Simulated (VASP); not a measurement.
# NaMoO2 (R-3m) in VASP: notebook

The runs below take NaMoO2 through single point, with r2SCAN.

Program: VASP 6.6.1. These are calculated values, not measurements. Logs are shortened: lines on timing, memory, paths and dates and some standing lists are left out, and cuts for length are marked.

## (1) The cell of the first run

The structure is trigonal, space group R-3m (No. 166). The conventional cell has a = 3.234 Å, b = 3.234 Å, c = 15.658 Å, α = 90.00°, β = 90.00°, γ = 120.00°. Within 3.2 Å of Na (site symmetry -3m) lie 6 O at 2.42 Å. Within 2.8 Å of Mo (site symmetry -3m) lie 6 O at 2.15 Å. O (site symmetry 3m) has 3 Mo at 2.15 Å and 3 Na at 2.42 Å within 2.8 Å.

## (2) Single point, r2SCAN, collinear spin, ferromagnetic start

Contents of POSCAR:

```
NaMoO2
1.0
    1.6167753980      0.9334457113      5.2193168099
   -1.6167753980      0.9334457113      5.2193168099
    0.0000000000     -1.8668914225      5.2193168099
Na Mo O
1 1 2
Direct
    0.5000000000      0.5000000000      0.5000000000
    0.0000000000      0.0000000000      0.0000000000
    0.2651039500      0.2651039500      0.2651039500
    0.7348960500      0.7348960500      0.7348960500
```

Contents of INCAR.step1:

```
SYSTEM = NaMoO2
  PREC = Accurate
  ENCUT = 520
  ISMEAR = -1
  SIGMA = 0.05
  LREAL = .False.
  LASPH = .True.
  NELM = 150
  ISPIN = 2
  MAGMOM = 0 1.5 0 0
  LMAXMIX = 4
  NBANDS = 28
  GGA = PE
  ALGO = Normal
  EDIFF = 1E-4
  LWAVE = .True.
  LCHARG = .False.
```

Contents of INCAR.step2:

```
SYSTEM = NaMoO2
  PREC = Accurate
  ENCUT = 520
  EDIFF = 1E-7
  ISMEAR = -1
  SIGMA = 0.05
  LREAL = .False.
  LASPH = .True.
  NELM = 150
  ALGO = Normal
  ISIF = 2
  LWAVE = .False.
  LCHARG = .False.
  ISPIN = 2
  MAGMOM = 0 1.5 0 0
  LORBIT = 11
  LMAXMIX = 4
  METAGGA = R2SCAN
  LMIXTAU = .True.
  NBANDS = 28
  ISTART = 1
```

Contents of KPOINTS:

```
regular mesh
0
Gamma
  9 9 9
  0 0 0
```

Potentials or basis: VASP PAW PBE potentials, release 64 (Na_pv, Mo_sv, O).

Launch:

```sh
$ cat potpaw_PBE.64/Na_pv/POTCAR potpaw_PBE.64/Mo_sv/POTCAR potpaw_PBE.64/O/POTCAR > POTCAR
$ cp INCAR.step1 INCAR
$ mpirun -np 1 vasp_std > vasp.out
$ cp INCAR.step2 INCAR
$ mpirun -np 1 vasp_std > vasp.out
```

OUTCAR:

```text
SYSTEM = NaMoO2
   PREC = Accurate
   ENCUT = 520
   EDIFF = 1E-7
   ISMEAR = -1
   LREAL = .False.
   LASPH = .True.
   NELM = 150
   ISIF = 2
   ISPIN = 2
   LORBIT = 11
   METAGGA = R2SCAN
   ISTART = 1

 ion  position               nearest neighbor table
   1  0.500  0.500  0.500-
   2  0.000  0.000  0.000-   4 2.15   4 2.15   3 2.15   3 2.15   4 2.15   3 2.15
   3  0.265  0.265  0.265-   2 2.15   2 2.15   2 2.15
   4  0.735  0.735  0.735-   2 2.15   2 2.15   2 2.15

  LATTYP: Found a trigonal (rhomboedric) cell.
 ALAT       =     5.5431535741
 COS(alpha) =     0.8298564234

  Lattice vectors:

 A1 = (   1.6167753980,   0.9334457113,   5.2193168099)
 A2 = (  -1.6167753980,   0.9334457113,   5.2193168099)
 A3 = (   0.0000000000,  -1.8668914225,   5.2193168099)

Analysis of symmetry for initial positions (statically):
=====================================================================
 Subroutine PRICEL returns:
 Original cell was already a primitive cell.

 Routine SETGRP: Setting up the symmetry group for a
 trigonal (rhombohedral) supercell.

 Subroutine GETGRP returns: Found 12 space group operations
 (whereof 12 operations were pure point group operations)
 out of a pool of 12 trial point group operations.

The static configuration has the point symmetry D_3d.

Analysis of symmetry for dynamics (positions and initial velocities):
=====================================================================
 Subroutine PRICEL returns:
 Original cell was already a primitive cell.

 Routine SETGRP: Setting up the symmetry group for a
 trigonal (rhombohedral) supercell.

 Subroutine GETGRP returns: Found 12 space group operations
 (whereof 12 operations were pure point group operations)
 out of a pool of 12 trial point group operations.

The dynamic configuration has the point symmetry D_3d.

Analysis of structural, dynamic, and magnetic symmetry:
=====================================================================
 Subroutine PRICEL returns:
 Original cell was already a primitive cell.

 Routine SETGRP: Setting up the symmetry group for a
 trigonal (rhombohedral) supercell.

 Subroutine GETGRP returns: Found 12 space group operations
 (whereof 12 operations were pure point group operations)
 out of a pool of 12 trial point group operations.

The overall configuration has the point symmetry D_3d.

 Subroutine INISYM returns: Found 12 space group operations
 (whereof 12 operations are pure point group operations),
 and found     1 'primitive' translations

----------------------------------------------------------------------------------------

                                     Primitive cell

  volume of cell :      47.2611

  direct lattice vectors                    reciprocal lattice vectors
     1.616775398  0.933445711  5.219316810     0.309257551  0.178549930  0.063865319
    -1.616775398  0.933445711  5.219316810    -0.309257551  0.178549930  0.063865319
     0.000000000 -1.866891422  5.219316810     0.000000000 -0.357099861  0.063865319

  length of vectors
     5.543153574  5.543153574  5.543153574     0.362765888  0.362765888  0.362765888

  position of ions in fractional coordinates (direct lattice)
     0.500000000  0.500000000  0.500000000
     0.000000000  0.000000000  0.000000000
     0.265103950  0.265103950  0.265103950
     0.734896050  0.734896050  0.734896050

  ion indices of the primitive-cell ions
   primitive index   ion index
                 1           1
                 2           2
                 3           3
                 4           4

----------------------------------------------------------------------------------------

 KPOINTS: regular mesh

Automatic generation of k-mesh.
 Grid dimensions read from file:
 generate k-points for:    9    9    9

 Generating k-lattice:

  Cartesian coordinates                     Fractional coordinates (reciprocal lattice)
     0.034361950  0.019838881  0.007096147     0.111111111  0.000000000  0.000000000
    -0.034361950  0.019838881  0.007096147     0.000000000  0.111111111  0.000000000
     0.000000000 -0.039677762  0.007096147     0.000000000  0.000000000  0.111111111

  Length of vectors
     0.040307321  0.040307321  0.040307321

  Shift w.r.t. Gamma in fractional coordinates (k-lattice)
     0.000000000  0.000000000  0.000000000

 Subroutine IBZKPT returns following result:
 ===========================================

 Found     85 irreducible k-points:

 Following reciprocal coordinates:
            Coordinates               Weight
  0.000000  0.000000  0.000000      1.000000
  0.111111  0.000000 -0.000000      6.000000
  0.222222 -0.000000  0.000000      6.000000
  0.333333  0.000000 -0.000000      6.000000
  0.444444 -0.000000  0.000000      6.000000
  0.111111  0.111111 -0.000000      6.000000
[... 16 lines left out ...]
 -0.333333  0.333333  0.000000      6.000000
  0.444444  0.444444  0.000000      6.000000
 [... further k-points ...]
   k-points           NKPTS =     85   k-points in BZ     NKDIM =     85   number of bands    NBANDS=     28
   number of dos      NEDOS =    301   number of ions     NIONS =      4
   total plane-waves  NPLWV =  74088
   dimension x,y,z NGX =    42 NGY =   42 NGZ =   42
   dimension x,y,z NGXF=    84 NGYF=   84 NGZF=   84
   ions per type =               1   1   2
   NGX,Y,Z   is equivalent  to a cutoff of  12.60, 12.60, 12.60 a.u.
   NGXF,Y,Z  is equivalent  to a cutoff of  25.19, 25.19, 25.19 a.u.
 SYSTEM =  NaMoO2
   PREC   = accura    normal or accurate (medium, high low for compatibility)
   ISTART =      1    job   : 0-new  1-cont  2-samecut
   ICHARG =      0    charge: 1-file 2-atom 10-const
   ISPIN  =      2    spin polarized calculation?
   LNONCOLLINEAR =      F non collinear calculations
   LSORBIT =      F    spin-orbit coupling
   LASPH  =      T    aspherical Exc in radial PAW
   ENCUT  =  520.0 eV  38.22 Ry    6.18 a.u.  10.31 10.31 10.31*2*pi/ulx,y,z
   NELM   =    150;   NELMIN=  2; NELMDL=  0     # of ELM steps
   EDIFF  = 0.1E-06   stopping-criterion for ELM
   LREAL  =      F    real-space projection
   EDIFFG = 0.1E-05   stopping-criterion for IOM
   NSW    =      0    number of steps for IOM
   IBRION =     -1    ionic relax: 0-MD 1-quasi-New 2-CG
   NFREE  =      0    steps in history (QN), initial steepest desc. (CG)
   ISIF   =      2    stress and relaxation
   ISYM   =      2    0-nonsym 1-usesym 2-fastsym
   POTIM  = 0.5000    time-step for ionic-motion
   TEBEG  =    0.0;   TEEND  =   0.0 temperature during run
   PSTRESS=    0.0 pullay stress
   NELECT =      33.0000    total number of electrons
   NUPDOWN=      -1.0000    fix difference up-down
   EMIN   =  10.00;   EMAX   =-10.00  energy-range for DOS
   EFERMI =   0.00;   METHOD = LEGACY
   ISMEAR =    -1;   SIGMA  =   0.05  broadening in eV -4-tet -1-fermi 0-gaus
   EFERMI_NEDOS =   21; number of points for ismear=-14 and -15
   IALGO  =     38    algorithm
   IMIX   =      4    mixing-type and parameters
     AMIX     =   0.40;   BMIX     =  1.00
     AMIX_MAG =   1.60;   BMIX_MAG =  1.00
  volume/ion in A,a.u.               =      11.82        79.73
  Fermi-wavevector in a.u.,A,eV,Ry     =   1.452373  2.744588 28.699969  2.109388
  Thomas-Fermi vector in A             =   2.569763
   LORBIT       =     11    0 simple, 1 ext, 2 COOP (PROOUT), +10 PAW based schemes
   METAGGA = R2SCAN    functional components
   LHFCALC =     F    Hartree Fock is set to
   AEXX    =    0.0000 exact exchange contribution
   IVDW    =     0    specifies the selected vdW correction
   LEPSILON=     F    determine dielectric tensor
   LRPA    =     F    only Hartree local field effects (RPA)
 spin polarized calculation
  energy-cutoff  :      520.00
  volume of cell :       47.26
 maximum number of plane-waves:      1290
 NGX is ok and might be reduce to    42
   NGX = 21   NGY = 21   NGZ = 21

 number of electron      32.9999997 magnetization       1.4921896

 Free energy of the ion-electron system (eV)
  ---------------------------------------------------
  ext. energy  EPLUGINS =         0.00000000
  ---------------------------------------------------
  free energy    TOTEN  =       -48.15744269 eV

  energy without entropy =      -48.14361531  energy(sigma->0) =      -48.15052900

 E-fermi :   7.2235     XC(G=0): -11.8048

 val. band max:        7.2234780200   @ k =  -0.3333   0.2222   0.1111
 cond. band min:       7.2289518144   @ k =  -0.2222   0.3333   0.2222
 fundamental gap:      0.0054737944
 Fermi energy:         7.2234980347

 spin component 1

 k-point     1 :       0.0000    0.0000    0.0000
  band No.  band energies     occupation
      1     -57.0842      1.00000
      2     -30.5500      1.00000
      3     -30.5500      1.00000
      4     -30.2584      1.00000
      5     -18.2823      1.00000
      6     -18.1674      1.00000
[... 20 lines left out ...]
     27      22.7747      0.00000
     28      22.7747      0.00000
[... 683 lines left out ...]
 k-point    24 :       0.4444    0.4444    0.0000
  band No.  band energies     occupation
      1     -57.0501      1.00000
      2     -30.9259      1.00000
      3     -30.6275      1.00000
      4     -30.1702      1.00000
      5     -18.3088      1.00000
      6     -18.2264      1.00000
[... 20 lines left out ...]
     27      22.7228      0.00000
     28      22.7332      0.00000

 [... further k-points ...]

 spin component 2

 k-point     1 :       0.0000    0.0000    0.0000
  band No.  band energies     occupation
      1     -56.0141      1.00000
      2     -29.5856      1.00000
      3     -29.0733      1.00000
      4     -29.0733      1.00000
      5     -18.2827      1.00000
      6     -18.1678      1.00000
[... 20 lines left out ...]
     27      22.9696      0.00000
     28      22.9696      0.00000
[... 683 lines left out ...]
 k-point    24 :       0.4444    0.4444    0.0000
  band No.  band energies     occupation
      1     -55.9804      1.00000
      2     -29.5113      1.00000
      3     -29.4603      1.00000
      4     -29.1535      1.00000
      5     -18.3078      1.00000
      6     -18.2277      1.00000
[... 20 lines left out ...]
     27      22.8629      0.00000
     28      23.0053      0.00000

 [... further k-points ...]
[... 5 lines left out ...]
  --------------------------------------------------------------------------------------
  -------------------------------------------------------------------------------------
  Total       -2.1163163     -2.1163163     -0.0024574      0.0000000     -0.0000000      0.0000000
  in kB      -71.7443136    -71.7443136     -0.0833066      0.0000000     -0.0000000      0.0000000
  external PRESSURE =     -47.8573113 kB  Pullay stress =       0.0000000 kB

 VOLUME and BASIS-vectors are now :
 -----------------------------------------------------------------------------
  energy-cutoff  :      520.00
  volume of cell :       47.26
      direct lattice vectors                 reciprocal lattice vectors
     1.616775398  0.933445711  5.219316810     0.309257551  0.178549930  0.063865319
    -1.616775398  0.933445711  5.219316810    -0.309257551  0.178549930  0.063865319
     0.000000000 -1.866891422  5.219316810     0.000000000 -0.357099861  0.063865319

 POSITION                                       TOTAL-FORCE (eV/Angst)
 -----------------------------------------------------------------------------------
      0.00000      0.00000      7.82898        -0.000000     -0.000000     -0.000000
      0.00000      0.00000      0.00000         0.000000     -0.000000      0.000000
      0.00000      0.00000      4.15098         0.000000     -0.000000     -0.025344
      0.00000      0.00000     11.50697         0.000000      0.000000      0.025344
 -----------------------------------------------------------------------------------
    total drift:                               -0.000000     -0.000000     -0.000000

  FREE ENERGIE OF THE ION-ELECTRON SYSTEM (eV)
  ---------------------------------------------------
  free  energy   TOTEN  =       -48.1574426949 eV

  energy  without entropy=      -48.1436153113  energy(sigma->0) =      -48.15052900

 total charge

# of ion       s       p       d       tot
------------------------------------------
    1        0.048   5.996   0.000   6.044
    2        2.229   6.155   3.769  12.153
    3        1.557   3.480   0.000   5.037
    4        1.557   3.480   0.000   5.037
--------------------------------------------------
tot          5.391  19.110   3.769  28.270

 magnetization (x)

# of ion       s       p       d       tot
------------------------------------------
    1       -0.000  -0.001   0.000  -0.001
    2        0.014   0.010   1.270   1.294
    3        0.002   0.046   0.000   0.048
    4        0.002   0.046   0.000   0.048
--------------------------------------------------
tot          0.017   0.101   1.270   1.388
```

Wall time 73 min (1 thread of AMD EPYC 7R43 (Zen 3), shared host); peak memory 0.45 GiB.

What came out:

```yaml
Free_energy: -48.1574 eV
Pressure: -4.8 GPa
Largest_force: 0.025 eV/Å
Net_moment: 1.49 μB per cell
Site_moments: Na -0.00; Mo +1.29; O +0.05 μB
Valence_electrons_inside_the_program's_atomic_spheres: Na 6.04; Mo 12.15; O 5.04
```

Forces in eV/Å, atoms in the order of the input:
```
Na   0.000  0.000  0.000
Mo   0.000  0.000  0.000
O    0.000  0.000 -0.025
O    0.000  0.000  0.025
```

Stress tensor (GPa, compression positive):
```
-7.17  0.00  0.00
 0.00 -7.17  0.00
 0.00  0.00 -0.01
```

Levels at points of the mesh, in eV from the Fermi level:
Spin up:
```csv
k point,band 13,band 14,band 15,band 16,band 17,band 18,band 19,band 20,band 21,band 22
"(0.00, 0.00, 0.00)",-4.40,-4.40,-4.39,-1.87,-1.87,0.59,1.72,3.40,3.40,5.57
```
Spin down:
```csv
k point,band 12,band 13,band 14,band 15,band 16,band 17,band 18,band 19,band 20,band 21
"(0.00, 0.00, 0.00)",-6.98,-4.34,-4.24,-4.24,0.47,0.65,0.65,2.15,3.90,3.90
```

Caveat: the PAW data sets were made with another functional, which shifts forces and pressure a little.

[end of part 1 of 2]
